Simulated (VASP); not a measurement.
# SnPt (P6_3/mmc) in VASP: notebook

Runs on SnPt. Level: PBEsol. Tasks: single point.

Everything below comes from runs of VASP 6.6.1. Logs are shortened: lines on timing, memory, paths and dates and some standing lists are left out, and cuts for length are marked.

### 1 The cell of the first run

The structure is hexagonal, space group P6_3/mmc (No. 194). The conventional cell has a = 4.201 Å, b = 4.201 Å, c = 5.573 Å, α = 90.00°, β = 90.00°, γ = 120.00°. Sn (site symmetry -6m2) has 6 Pt at 2.80 Å and 6 Sn at 3.69 Å within 3.7 Å. Pt (site symmetry -3m) has 2 Pt at 2.79 Å and 6 Sn at 2.80 Å within 3.7 Å.

### 2 Single point, PBEsol

INCAR

```
  ALGO = Normal
  EDIFF = 1E-6
  ENCUT = 500
  GGA = PS
  GGA_COMPAT = False
  ISIF = 2
  ISMEAR = -1
  LASPH = True
  LCHARG = True
  LELF = True
  LREAL = False
  LVHAR = True
  LWAVE = False
  NBANDS = 32
  NELM = 120
  PREC = Accurate
  SIGMA = 0.05
```

KPOINTS

```
k-points
0
Gamma
  7 7 4
```

POSCAR

```
SnPt
1.0
    4.2014733695      0.0000000000      0.0000000000
   -2.1007366847      3.6385830902      0.0000000000
    0.0000000000      0.0000000000      5.5732471514
Sn Pt
2 2
Direct
    0.3333333333      0.6666666667      0.2500000000
    0.6666666667      0.3333333333      0.7500000000
    0.0000000000      0.0000000000      0.0000000000
    0.0000000000      0.0000000000      0.5000000000
```

Potentials or basis: VASP PAW PBE potentials, release 64 (Sn_d, Pt).

Command:

```
cat potpaw_PBE.64/Sn_d/POTCAR potpaw_PBE.64/Pt/POTCAR > POTCAR
mpirun -np 1 vasp_std > vasp.out
```

OUTCAR:

```text
EDIFF = 1E-6
   ENCUT = 500
   GGA = PS
   ISIF = 2
   ISMEAR = -1
   LASPH = True
   LREAL = False
   NELM = 120
   PREC = Accurate

 ion  position               nearest neighbor table
   1  0.333  0.667  0.250-   3 2.80   4 2.80   3 2.80   4 2.80   3 2.80   4 2.80   2 3.69   2 3.69
                             2 3.69   2 3.69   2 3.69   2 3.69
   2  0.667  0.333  0.750-   3 2.80   4 2.80   3 2.80   4 2.80   3 2.80   4 2.80   1 3.69   1 3.69
                             1 3.69   1 3.69   1 3.69   1 3.69
   3  0.000  0.000  0.000-   4 2.79   4 2.79   1 2.80   2 2.80   2 2.80   1 2.80   2 2.80   1 2.80

   4  0.000  0.000  0.500-   3 2.79   3 2.79   1 2.80   2 2.80   2 2.80   1 2.80   2 2.80   1 2.80

  LATTYP: Found a hexagonal cell.
 ALAT       =     4.2014733695
 C/A-ratio  =     1.3264982689

  Lattice vectors:

 A1 = (   4.2014733695,   0.0000000000,   0.0000000000)
 A2 = (  -2.1007366847,   3.6385830902,   0.0000000000)
 A3 = (   0.0000000000,   0.0000000000,   5.5732471514)

Analysis of symmetry for initial positions (statically):
=====================================================================
 Subroutine PRICEL returns:
 Original cell was already a primitive cell.

 Routine SETGRP: Setting up the symmetry group for a
 hexagonal supercell.

 Subroutine GETGRP returns: Found 24 space group operations
 (whereof 12 operations were pure point group operations)
 out of a pool of 24 trial point group operations.

The static configuration has the point symmetry D_3d.
 The point group associated with its full space group is D_6h.

Analysis of symmetry for dynamics (positions and initial velocities):
=====================================================================
 Subroutine PRICEL returns:
 Original cell was already a primitive cell.

 Routine SETGRP: Setting up the symmetry group for a
 hexagonal supercell.

 Subroutine GETGRP returns: Found 24 space group operations
 (whereof 12 operations were pure point group operations)
 out of a pool of 24 trial point group operations.

The dynamic configuration has the point symmetry D_3d.
 The point group associated with its full space group is D_6h.

 Subroutine INISYM returns: Found 24 space group operations
 (whereof 12 operations are pure point group operations),
 and found     1 'primitive' translations

[... 92 lines left out ...]
   LNONCOLLINEAR =      F non collinear calculations
   LSORBIT =      F    spin-orbit coupling
   LASPH  =      T    aspherical Exc in radial PAW
   ENCUT  =  500.0 eV  36.75 Ry    6.06 a.u.   7.66  7.66 10.16*2*pi/ulx,y,z
   NELM   =    120;   NELMIN=  2; NELMDL= -5     # of ELM steps
   EDIFF  = 0.1E-05   stopping-criterion for ELM
   LREAL  =      F    real-space projection
   EDIFFG = 0.1E-04   stopping-criterion for IOM
   NSW    =      0    number of steps for IOM
   IBRION =     -1    ionic relax: 0-MD 1-quasi-New 2-CG
   NFREE  =      0    steps in history (QN), initial steepest desc. (CG)
   ISIF   =      2    stress and relaxation
   ISYM   =      2    0-nonsym 1-usesym 2-fastsym
   POTIM  = 0.5000    time-step for ionic-motion
   TEBEG  =    0.0;   TEEND  =   0.0 temperature during run
   PSTRESS=    0.0 pullay stress
   NELECT =      48.0000    total number of electrons
   NUPDOWN=      -1.0000    fix difference up-down
   EMIN   =  10.00;   EMAX   =-10.00  energy-range for DOS
   EFERMI =   0.00;   METHOD = LEGACY
   ISMEAR =    -1;   SIGMA  =   0.05  broadening in eV -4-tet -1-fermi 0-gaus
   EFERMI_NEDOS =   21; number of points for ismear=-14 and -15
   IALGO  =     38    algorithm
   IMIX   =      4    mixing-type and parameters
     AMIX     =   0.40;   BMIX     =  1.00
     AMIX_MAG =   1.60;   BMIX_MAG =  1.00
  volume/ion in A,a.u.               =      21.30       143.74
  Fermi-wavevector in a.u.,A,eV,Ry     =   1.352097  2.555093 24.873711  1.828166
  Thomas-Fermi vector in A             =   2.479464
   LORBIT       =      0    0 simple, 1 ext, 2 COOP (PROOUT), +10 PAW based schemes
   GGA     = PS    functional components
   LHFCALC =     F    Hartree Fock is set to
   AEXX    =    0.0000 exact exchange contribution
   IVDW    =     0    specifies the selected vdW correction
   LEPSILON=     F    determine dielectric tensor
   LRPA    =     F    only Hartree local field effects (RPA)
 non-spin polarized calculation
  energy-cutoff  :      500.00
  volume of cell :       85.20
 maximum number of plane-waves:      2211
 NGX is ok and might be reduce to    32
   NGX = 15   NGY = 15   NGZ = 21

 number of electron      48.0000001 magnetization

 Free energy of the ion-electron system (eV)
  ---------------------------------------------------
  ext. energy  EPLUGINS =         0.00000000
  ---------------------------------------------------
  free energy    TOTEN  =       -24.65967448 eV

  energy without entropy =      -24.64418234  energy(sigma->0) =      -24.65192841

 E-fermi :   8.7535     XC(G=0): -11.5057

 val. band max:        8.7222103104   @ k =   0.1429   0.1429   0.0000
 cond. band min:       8.7621116001   @ k =   0.4286  -0.0000   0.2500
 fundamental gap:      0.0399012897
 Fermi energy:         8.7534578021

 k-point     1 :       0.0000    0.0000    0.0000
  band No.  band energies     occupation
      1     -12.6504      2.00000
      2     -12.6504      2.00000
      3     -12.6080      2.00000
      4     -12.6018      2.00000
      5     -12.6018      2.00000
      6     -12.5940      2.00000
[... 829 lines left out ...]
     31      16.6221      0.00000
     32      16.6221      0.00000

------------------------ aborting loop because EDIFF is reached ----------------------------------------

  FORCE on cell =-STRESS in cart. coord.  units (eV):
  Direction    XX          YY          ZZ          XY          YZ          ZX
  --------------------------------------------------------------------------------------
  -------------------------------------------------------------------------------------
  Total       -3.9790559     -3.9790568     -4.9655640     -0.0000000      0.0000000     -0.0000000
  in kB      -74.8252905    -74.8253077    -93.3763621     -0.0000000      0.0000000     -0.0000000
  external PRESSURE =     -81.0089868 kB  Pullay stress =       0.0000000 kB

 VOLUME and BASIS-vectors are now :
 -----------------------------------------------------------------------------
  energy-cutoff  :      500.00
  volume of cell :       85.20
      direct lattice vectors                 reciprocal lattice vectors
     4.201473370  0.000000000  0.000000000     0.238011743  0.137416128  0.000000000
    -2.100736685  3.638583090  0.000000000     0.000000000  0.274832256  0.000000000
     0.000000000  0.000000000  5.573247151     0.000000000  0.000000000  0.179428612

 POSITION                                       TOTAL-FORCE (eV/Angst)
 -----------------------------------------------------------------------------------
     -0.00000      2.42572      1.39331        -0.000000      0.000000      0.000000
      2.10074      1.21286      4.17994         0.000000     -0.000000      0.000000
      0.00000      0.00000      0.00000         0.000000      0.000000      0.000000
      0.00000      0.00000      2.78662         0.000000      0.000000      0.000000
 -----------------------------------------------------------------------------------
    total drift:                               -0.000000      0.000000      0.000000

  FREE ENERGIE OF THE ION-ELECTRON SYSTEM (eV)
  ---------------------------------------------------
  free  energy   TOTEN  =       -24.6596744800 eV

  energy  without entropy=      -24.6441823388  energy(sigma->0) =      -24.65192841
```

OSZICAR:

```text
N       E                     dE             d eps       ncg     rms          rms(c)
DAV:   1     0.469122473247E+03    0.46912E+03   -0.22264E+04  1656   0.212E+03
DAV:   2     0.353235927171E+02   -0.43380E+03   -0.41008E+03  1568   0.574E+02
DAV:   3    -0.232103162472E+02   -0.58534E+02   -0.56208E+02  1784   0.164E+02
DAV:   4    -0.254016312704E+02   -0.21913E+01   -0.21863E+01  1792   0.344E+01
DAV:   5    -0.254718034353E+02   -0.70172E-01   -0.70168E-01  2112   0.635E+00    0.108E+01
DAV:   6    -0.248069915786E+02    0.66481E+00   -0.23968E+00  1760   0.999E+00    0.458E+00
DAV:   7    -0.246927516752E+02    0.11424E+00   -0.21945E-01  2008   0.468E+00    0.268E+00
DAV:   8    -0.246608362704E+02    0.31915E-01   -0.77352E-02  1912   0.209E+00    0.367E-01
DAV:   9    -0.246598247057E+02    0.10116E-02   -0.43367E-03  1880   0.711E-01    0.184E-01
DAV:  10    -0.246596728585E+02    0.15185E-03   -0.11199E-03  2008   0.350E-01    0.360E-02
DAV:  11    -0.246596741131E+02   -0.12547E-05   -0.47455E-05  1752   0.593E-02    0.130E-02
DAV:  12    -0.246596744800E+02   -0.36689E-06   -0.68224E-06  1848   0.248E-02
   1 F= -.24659674E+02 E0= -.24651928E+02  d E =-.154921E-01
```

stdout:

```text
POSCAR found type information on POSCAR SnPt
 POSCAR found :  2 types and       4 ions
 scaLAPACK will be used
 -----------------------------------------------------------------------------
|                                                                             |
|                                                                             |
|     You enforced a specific xc type in the INCAR file but a different       |
|     I HOPE YOU KNOW WHAT YOU ARE DOING!                                     |
|                                                                             |
 -----------------------------------------------------------------------------

 LDA part: xc-table for (Slater+PW92), standard interpolation
 POSCAR, INCAR and KPOINTS ok, starting setup
 FFT: planning ... GRIDC
 FFT: planning ... GRID_SOFT
 FFT: planning ... GRID
 WAVECAR not read
 entering main loop
```

Run time: 59 s. Hardware: 1 thread of Intel Xeon 8481C, shared host; peak memory 0.22 GiB.

Results:

```
Free energy            : -24.6597 eV
Pressure               : -8.1 GPa
Band gap on the k mesh : zero (bands 24 and 25 overlap by 3.48 eV)
```

Stress tensor (GPa, compression positive):
```
-7.48  0.00  0.00
 0.00 -7.48  0.00
 0.00  0.00 -9.34
```

Caveat: the cell stands under tension; the PAW data sets were made with another functional, which shifts forces and pressure a little; spin-orbit coupling is left out, which moves the levels of the heavy elements.

### 3 Single point, PBEsol

This run uses another cell than the first one, of 19.81 Å³/atom.

INCAR

```
PREC = Accurate ; ENCUT = 500
EDIFF = 1E-6 ; ISMEAR = -1
SIGMA = 0.05 ; LREAL = F
LASPH = T ; NELM = 120
ALGO = Normal ; ISIF = 2
LWAVE = F ; LCHARG = F
GGA = PS ; NBANDS = 32
GGA_COMPAT = F
```

KPOINTS

```
regular mesh
0
Gamma
  7 7 4
```

POSCAR

```
SnPt
1.0
    4.1014000000      0.0000000000      0.0000000000
   -2.0507000000      3.5519170000      0.0000000000
    0.0000000000      0.0000000000      5.4405000000
Sn Pt
2 2
Direct
    0.3333333333      0.6666666667      0.2500000000
    0.6666666667      0.3333333333      0.7500000000
    0.0000000000      0.0000000000      0.0000000000
    0.0000000000      0.0000000000      0.5000000000
```

Potentials or basis: VASP PAW PBE potentials, release 64 (Sn_d, Pt).

Command:

```
cat potpaw_PBE.64/Sn_d/POTCAR potpaw_PBE.64/Pt/POTCAR > POTCAR
mpirun -np 1 vasp_std > vasp.out
```

Run time: 46 s. Hardware: 1 thread of Intel Xeon 8481C, shared host; peak memory 0.21 GiB.

It converged, with:

```yaml
Free_energy: -24.7958 eV
Pressure: 1.3 GPa
Band_gap_on_the_k_mesh: zero (bands 24 and 25 overlap by 3.77 eV)
```

Stress tensor (GPa, compression positive):
```
1.42 0.00 0.00
0.00 1.42 0.00
0.00 0.00 1.11
```

Levels at points of the mesh, in eV from the Fermi level:
| k point | band 20 | band 21 | band 22 | band 23 | band 24 | band 25 | band 26 | band 27 | band 28 | band 29 |
| --- | --- | --- | --- | --- | --- | --- | --- | --- | --- | --- |
| (0.00, 0.00, 0.00) | -3.24 | -1.93 | -1.93 | 1.26 | 1.80 | 1.80 | 3.80 | 4.84 | 5.36 | 5.36 |
| (0.00, 0.00, 0.50) | -3.39 | -3.39 | -3.39 | 1.04 | 1.04 | 4.13 | 4.13 | 4.13 | 4.13 | 6.27 |

Caveat: the PAW data sets were made with another functional, which shifts forces and pressure a little; spin-orbit coupling is left out, which moves the levels of the heavy elements.

### 4 Single point, PBEsol

This run uses another cell than the first one, of 20.31 Å³/atom.

INCAR

```
SYSTEM = SnPt
PREC = Accurate
ENCUT = 500
EDIFF = 1E-6
ISMEAR = -1
SIGMA = 0.05
LREAL = .FALSE.
LASPH = .TRUE.
NELM = 120
ALGO = Normal
ISIF = 2
LWAVE = .FALSE.
LCHARG = .FALSE.
GGA = PS
NBANDS = 32
GGA_COMPAT = .FALSE.
```

KPOINTS

```
regular mesh
0
G
  7 7 4
  0 0 0
```

POSCAR

```
SnPt
1.0
    4.1352974050      0.0000000000      0.0000000000
   -2.0676487025      3.5812730172      0.0000000000
    0.0000000000      0.0000000000      5.4854648490
Sn Pt
2 2
Direct
    0.3333333333      0.6666666667      0.2500000000
    0.6666666667      0.3333333333      0.7500000000
    0.0000000000      0.0000000000      0.0000000000
    0.0000000000      0.0000000000      0.5000000000
```

Potentials or basis: VASP PAW PBE potentials, release 64 (Sn_d, Pt).

Command:

```
cat potpaw_PBE.64/Sn_d/POTCAR potpaw_PBE.64/Pt/POTCAR > POTCAR
mpirun -np 1 vasp_std > vasp.out
```

OUTCAR:

```text
SYSTEM = SnPt
   PREC = Accurate
   ENCUT = 500
   EDIFF = 1E-6
   ISMEAR = -1
   LREAL = .FALSE.
   LASPH = .TRUE.
   NELM = 120
   ISIF = 2
   GGA = PS

 ion  position               nearest neighbor table
   1  0.333  0.667  0.250-   3 2.75   4 2.75   3 2.75   4 2.75   3 2.75   4 2.75   2 3.64   2 3.64
                             2 3.64   2 3.64   2 3.64   2 3.64
   2  0.667  0.333  0.750-   3 2.75   4 2.75   3 2.75   4 2.75   3 2.75   4 2.75   1 3.64   1 3.64
                             1 3.64   1 3.64   1 3.64   1 3.64
   3  0.000  0.000  0.000-   4 2.74   4 2.74   1 2.75   2 2.75   2 2.75   1 2.75   2 2.75   1 2.75

   4  0.000  0.000  0.500-   3 2.74   3 2.74   1 2.75   2 2.75   2 2.75   1 2.75   2 2.75   1 2.75

  LATTYP: Found a hexagonal cell.
 ALAT       =     4.1352974050
 C/A-ratio  =     1.3264982689

  Lattice vectors:

 A1 = (   4.1352974050,   0.0000000000,   0.0000000000)
 A2 = (  -2.0676487025,   3.5812730172,   0.0000000000)
 A3 = (   0.0000000000,   0.0000000000,   5.4854648490)

Analysis of symmetry for initial positions (statically):
=====================================================================
 Subroutine PRICEL returns:
 Original cell was already a primitive cell.
[... 176 lines left out ...]

 val. band max:        9.4262913897   @ k =   0.4286  -0.0000   0.2500
 cond. band min:       9.5266412105   @ k =   0.1429  -0.0000   0.0000
 fundamental gap:      0.1003498208
 Fermi energy:         9.4306984218

 k-point     1 :       0.0000    0.0000    0.0000
  band No.  band energies     occupation
      1     -12.0033      2.00000
      2     -12.0033      2.00000
      3     -11.9512      2.00000
      4     -11.9512      2.00000
      5     -11.9499      2.00000
      6     -11.9356      2.00000
[... 829 lines left out ...]
     31      17.5725      0.00000
     32      17.5725      0.00000

------------------------ aborting loop because EDIFF is reached ----------------------------------------

  FORCE on cell =-STRESS in cart. coord.  units (eV):
  Direction    XX          YY          ZZ          XY          YZ          ZX
  --------------------------------------------------------------------------------------
  -------------------------------------------------------------------------------------
  Total       -1.0271123     -1.0271126     -1.4928853      0.0000000      0.0000000      0.0000000
  in kB      -20.2568031    -20.2568078    -29.4428208      0.0000000      0.0000000      0.0000000
  external PRESSURE =     -23.3188106 kB  Pullay stress =       0.0000000 kB

 VOLUME and BASIS-vectors are now :
 -----------------------------------------------------------------------------
  energy-cutoff  :      500.00
  volume of cell :       81.24
      direct lattice vectors                 reciprocal lattice vectors
     4.135297405  0.000000000  0.000000000     0.241820576  0.139615159  0.000000000
    -2.067648703  3.581273017  0.000000000     0.000000000  0.279230317  0.000000000
     0.000000000  0.000000000  5.485464849     0.000000000  0.000000000  0.182299956

 POSITION                                       TOTAL-FORCE (eV/Angst)
 -----------------------------------------------------------------------------------
     -0.00000      2.38752      1.37137        -0.000000     -0.000000      0.000000
      2.06765      1.19376      4.11410         0.000000      0.000000      0.000000
      0.00000      0.00000      0.00000         0.000000      0.000000      0.000000
      0.00000      0.00000      2.74273         0.000000      0.000000      0.000000
 -----------------------------------------------------------------------------------
    total drift:                                0.000000     -0.000000      0.000000

  FREE ENERGIE OF THE ION-ELECTRON SYSTEM (eV)
  ---------------------------------------------------
  free  energy   TOTEN  =       -24.7901675959 eV

  energy  without entropy=      -24.7773842916  energy(sigma->0) =      -24.78377594
```

Wall time 61 s (1 thread of Intel Xeon 8481C, shared host); peak memory 0.21 GiB.

Results:

| Item | Value |
| --- | --- |
| Free energy | -24.7902 eV |
| Pressure | -2.3 GPa |
| Band gap on the k mesh | zero (bands 24 and 25 overlap by 3.67 eV) |

Levels at points of the mesh, in eV from the Fermi level:
```tsv
k point	band 21	band 22	band 23	band 24	band 25	band 26	band 27	band 28
(0.00, 0.00, 0.00)	-1.90	-1.90	1.17	1.76	1.76	3.77	4.74	5.22
(0.00, 0.00, 0.50)	-3.29	-3.29	0.94	0.94	4.02	4.02	4.02	4.02
```

Caveat: the PAW data sets were made with another functional, which shifts forces and pressure a little; spin-orbit coupling is left out, which moves the levels of the heavy elements.

### 5 Summary

| cell | gap on the mesh (eV) | pressure (GPa) |
| --- | --- | --- |
| a = 4.201, b = 4.201, c = 5.573 Å, angles 90.0, 90.0, 120.0°, 4 atoms | none | -8.1 |
| a = 4.101, b = 4.101, c = 5.441 Å, angles 90.0, 90.0, 120.0°, 4 atoms | none | 1.3 |
| a = 4.135, b = 4.135, c = 5.485 Å, angles 90.0, 90.0, 120.0°, 4 atoms | none | -2.3 |

Alike in all rows: task single point; level PBEsol; potentials or basis VASP PAW PBE potentials, release 64 (Sn_d, Pt); no spin polarisation; k mesh 7 × 7 × 4; cutoff (eV) 500; smearing fermi-dirac 0.05 eV.

Caveats: the PAW data sets were made with another functional, which shifts forces and pressure a little; spin-orbit coupling is left out, which moves the levels of the heavy elements; the cell stands under tension (at least some runs).

Total energies depend on the potentials used, so only differences within one code and one set of settings carry meaning.

The gap in the log of VASP goes by the Fermi energy; the results here count the filled bands.